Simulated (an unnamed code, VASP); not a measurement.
**Cross-check of BaS between VASP and the unnamed code**

Aim: how closely do two programs agree when they are given the same cell, functional and k mesh? The cell is taken from a series of VASP runs on this material, whose earlier steps may have relaxed, scaled or displaced it; both programs get it as it stands.

Method: plane waves, with VASP 6.6.1 beside it; band structure at PBE0, in the unnamed code.

## 1. Starting point

Symmetry: Fm-3m, No. 225, cubic system. Conventional cell: a = 6.388 Å, b = 6.388 Å, c = 6.388 Å, α = 90.00°, β = 90.00°, γ = 90.00°. Ba has 6 S at 3.19 Å nearest. Nearest to S lie 6 Ba at 3.19 Å. Farther neighbours and most contacts between anions are not listed.

Structure file:

```cif
data_structure
_symmetry_space_group_name_H-M 'P 1'
_symmetry_Int_Tables_number 1
_cell_length_a 4.5166
_cell_length_b 4.5166
_cell_length_c 4.5166
_cell_angle_alpha 60.000
_cell_angle_beta 60.000
_cell_angle_gamma 60.000
_cell_volume 65.15
loop_
_atom_site_label
_atom_site_type_symbol
_atom_site_fract_x
_atom_site_fract_y
_atom_site_fract_z
_atom_site_occupancy
Ba1 Ba 0.00000 0.00000 0.00000 1
S2 S 0.50000 0.50000 0.50000 1
```

## 2. VASP: band structure, PBE0

Levels along a path test the potential and the projectors away from the mesh points.

Lines of VASP's logs that name or quote its potential files are left out.

The run reads the wave functions of an earlier VASP run, which isn't shown here.

Input file INCAR:

```
SYSTEM = BaS
PREC = Accurate
ENCUT = 350
EDIFF = 1E-06
NELM = 100
ISMEAR = 0
SIGMA = 0.03
LREAL = .FALSE.
ALGO = Normal
LHFCALC = .TRUE.
AEXX = 0.25
GGA = PE
LASPH = .TRUE.
NBANDS = 14
PRECFOCK = Fast
HFRCUT = -1
LORBIT = 11
LWAVE = .FALSE.
LCHARG = .FALSE.
KPAR = 4
```

Input file POSCAR:

```
BaS
1.0
    0.0000000000      3.1937500000      3.1937500000
    3.1937500000      0.0000000000      3.1937500000
    3.1937500000      3.1937500000      0.0000000000
Ba S
1 1
Direct
    0.0000000000      0.0000000000      0.0000000000
    0.5000000000      0.5000000000      0.5000000000
```

Input file KPOINTS:

```
Automatic mesh
0
Gamma
4 4 4
0 0 0
```

Input file KPOINTS_OPT:

```
Line mode
10
Line-mode
Reciprocal
  0.00000000   0.00000000   0.00000000 GAMMA
  0.50000000   0.00000000   0.50000000 X

  0.50000000   0.00000000   0.50000000 X
  0.50000000   0.25000000   0.75000000 W

  0.50000000   0.25000000   0.75000000 W
  0.37500000   0.37500000   0.75000000 K

  0.37500000   0.37500000   0.75000000 K
  0.00000000   0.00000000   0.00000000 GAMMA

  0.00000000   0.00000000   0.00000000 GAMMA
  0.50000000   0.50000000   0.50000000 L

  0.50000000   0.50000000   0.50000000 L
  0.62500000   0.25000000   0.62500000 U

  0.62500000   0.25000000   0.62500000 U
  0.50000000   0.25000000   0.75000000 W

  0.50000000   0.25000000   0.75000000 W
  0.50000000   0.50000000   0.50000000 L

  0.50000000   0.50000000   0.50000000 L
  0.37500000   0.37500000   0.75000000 K

  0.62500000   0.25000000   0.62500000 U
  0.50000000   0.00000000   0.50000000 X
```

The projector-augmented-wave data sets are Ba_sv and S (PBE family, release 64).

Command:

```console
$ mpirun -np 4 vasp_std
```

Numbers of over 12 decimals in the logs are rounded to 6 here.

Log:

```text
[banner, memory and clock lines left out]
running    4 mpi-ranks, on    1 nodes
 distrk:  each k-point on    1 cores,    4 groups
 distr:  one band on    1 cores,    1 groups

 POSCAR found type information on POSCAR BaS
 POSCAR found :  2 types and       2 ions
 LDA part: xc-table for (Slater+PW92), standard interpolation
 found WAVECAR, reading the header
 POSCAR, INCAR and KPOINTS ok, starting setup
 FFT: planning ... GRIDC
 FFT: planning ... GRID_SOFT
 FFT: planning ... GRID
 HFRCUT set to (new)   9.984846
 reading WAVECAR
 the WAVECAR file was read successfully
 initial charge from wavefunction
 entering main loop
       N       E                     dE             d eps       ncg     rms          rms(c)
DAV:   1    -0.121018129093E+02   -0.12102E+02   -0.45715E-01   236   0.576E+00    0.231E+00
DAV:   2    -0.121077785402E+02   -0.59656E-02   -0.23833E-02   272   0.109E+00    0.166E+00
DAV:   3    -0.121034547735E+02    0.43238E-02   -0.58569E-03   248   0.499E-01    0.104E+00
DAV:   4    -0.121032654472E+02    0.18933E-03   -0.22011E-03   266   0.270E-01    0.720E-01
DAV:   5    -0.121032184750E+02    0.46972E-04   -0.20884E-04   288   0.860E-02    0.441E-01
DAV:   6    -0.121031525846E+02    0.65890E-04   -0.40029E-05   248   0.435E-02    0.235E-01
DAV:   7    -0.121031361635E+02    0.16421E-04   -0.22550E-05   254   0.319E-02    0.116E-01
DAV:   8    -0.121031328429E+02    0.33206E-05   -0.51659E-06   254   0.176E-02    0.561E-02
DAV:   9    -0.121031320481E+02    0.79486E-06   -0.14750E-06   190   0.107E-02
   1 F= -.12103132E+02 E0= -.12103132E+02  d E =-.779496E-23
 Start KPOINTS_OPT (optional k-point list driver)
k-point batch [1-8\100]
       N       E                     dE             ncg
DAV:   1    -0.420083121781E+03   -0.16635E+04      224
DAV:   2    -0.109898209011E+04   -0.67890E+03      278
DAV:   3    -0.116257484019E+04   -0.63593E+02      276
DAV:   4    -0.116378619387E+04   -0.12114E+01      312
DAV:   5    -0.116380281186E+04   -0.16618E-01      296
DAV:   6    -0.116380296106E+04   -0.14921E-03      316
DAV:   7    -0.116380296254E+04   -0.14740E-05      224
DAV:   8    -0.116380296259E+04   -0.56727E-07      178
[...]
k-point batch [97-100\100]
       N       E                     dE             ncg
DAV:   1     0.144032773971E+04   -0.20547E+04      112
DAV:   2     0.113562367964E+04   -0.30470E+03      144
DAV:   3     0.110660157209E+04   -0.29022E+02      142
DAV:   4     0.110596158621E+04   -0.63999E+00      160
DAV:   5     0.110594442667E+04   -0.17160E-01      160
DAV:   6     0.110594393582E+04   -0.49086E-03      154
DAV:   7     0.110594392056E+04   -0.15261E-04      142
DAV:   8     0.110594392007E+04   -0.49288E-06      112
```

OUTCAR, selected parts (step 2):

```text
ion  position               nearest neighbor table
   1  0.000  0.000  0.000-   2 3.19   2 3.19   2 3.19   2 3.19   2 3.19   2 3.19
   2  0.500  0.500  0.500-   1 3.19   1 3.19   1 3.19   1 3.19   1 3.19   1 3.19

  LATTYP: Found a face centered cubic cell.
 ALAT       =     6.3875000000

 Subroutine GETGRP returns: Found 48 space group operations
 (whereof 48 operations were pure point group operations)

The static configuration has the point symmetry O_h .

 Found      8 irreducible k-points:

   k-points           NKPTS =      8   k-points in BZ     NKDIM =     64   number of bands    NBANDS=     14

   dimension x,y,z NGX =    28 NGY =   28 NGZ =   28
   dimension x,y,z NGXF=    56 NGYF=   56 NGZF=   56

   ENCUT  =  350.0 eV  25.72 Ry    5.07 a.u.   6.89  6.89  6.89*2*pi/ulx,y,z

   NELECT =      16.0000    total number of electrons

 k-points in reciprocal lattice and weights: Automatic mesh
   0.00000000  0.00000000  0.00000000       0.016
   0.25000000  0.00000000  0.00000000       0.125
   0.50000000  0.00000000  0.00000000       0.062
   0.25000000  0.25000000  0.00000000       0.094
   0.50000000  0.25000000  0.00000000       0.375
  -0.25000000  0.25000000  0.00000000       0.188
   0.50000000  0.50000000  0.00000000       0.047
  -0.25000000  0.50000000  0.25000000       0.094

  exchange ACFDT corr.  =         0.00000000  see jH, gK, PRB 81, 115126

 average (electrostatic) potential at core
       1 -32.8718       2 -83.5737

 E-fermi :   0.6337

 k-point     1 :       0.0000    0.0000    0.0000
  band No.  band energies     occupation
    ...
      4     -11.4160      2.00000
      5     -11.0659      2.00000
      6       0.4301      2.00000
      7       0.4301      2.00000
      8       0.4301      2.00000
      9       5.6849      0.00000
     10       6.0693      0.00000
     11       6.0693      0.00000
     12       6.0693      0.00000
     13       7.0151      0.00000
    ...

 k-point     2 :       0.2500    0.0000    0.0000
  band No.  band energies     occupation
    ...
      4     -11.4345      2.00000
      5     -10.0321      2.00000
      6      -0.8066      2.00000
      7      -0.2426      2.00000
      8      -0.2426      2.00000
      9       6.2606      0.00000
     10       7.0193      0.00000
     11       7.0193      0.00000
     12       7.5742      0.00000
     13       8.7247      0.00000
    ...

 k-point     3 :       0.5000    0.0000    0.0000
  band No.  band energies     occupation
    ...
      4     -11.4514      2.00000
      5      -9.5023      2.00000
      6      -1.6994      2.00000
      7      -0.7613      2.00000
      8      -0.7613      2.00000
      9       7.7781      0.00000
     10       7.8705      0.00000
     11       8.7311      0.00000
     12       8.7311      0.00000
     13      11.2831      0.00000
    ...

  energy-cutoff  :      350.00
  volume of cell :       65.15
      direct lattice vectors                 reciprocal lattice vectors
     0.000000000  3.193750000  3.193750000    -0.156555773  0.156555773  0.156555773
     3.193750000  0.000000000  3.193750000     0.156555773 -0.156555773  0.156555773
     3.193750000  3.193750000  0.000000000     0.156555773  0.156555773 -0.156555773

 POSITION                                       TOTAL-FORCE (eV/Angst)
 -----------------------------------------------------------------------------------
      0.00000      0.00000      0.00000         0.000000     -0.000000      0.000000
      3.19375      3.19375      3.19375        -0.000000      0.000000     -0.000000
 -----------------------------------------------------------------------------------
    total drift:                               -0.000000      0.000000     -0.000001

  FREE ENERGIE OF THE ION-ELECTRON SYSTEM (eV)
  ---------------------------------------------------
  free  energy   TOTEN  =       -12.1031320481 eV

  energy  without entropy=      -12.1031320481  energy(sigma->0) =      -12.10313205

 total charge
# of ion       s       p       d       tot
------------------------------------------
    1        2.007   5.625   0.245   7.878
    2        1.312   2.452   0.000   3.764
--------------------------------------------------
tot          3.319   8.078   0.245  11.642

[... 3 further parts left out ...]
```

Harder data sets than Ba_sv exist (the GW ones), and pressures, volumes and forces can shift noticeably with them.

(Part 1 of 2 ends here.)

[Lines on the potential files, build, host, timing and source positions are cut from VASP's logs without a mark.]

[Logs are printed without paths, hosts, clocks, repeated set-up lines and the standing remarks that a program may print on its own settings, such as how far it seeks lower states.]

[Hosts, paths, dates, database ids (printed as entryN), source tags and the programs' standing remarks are cut or masked in the printed files.]
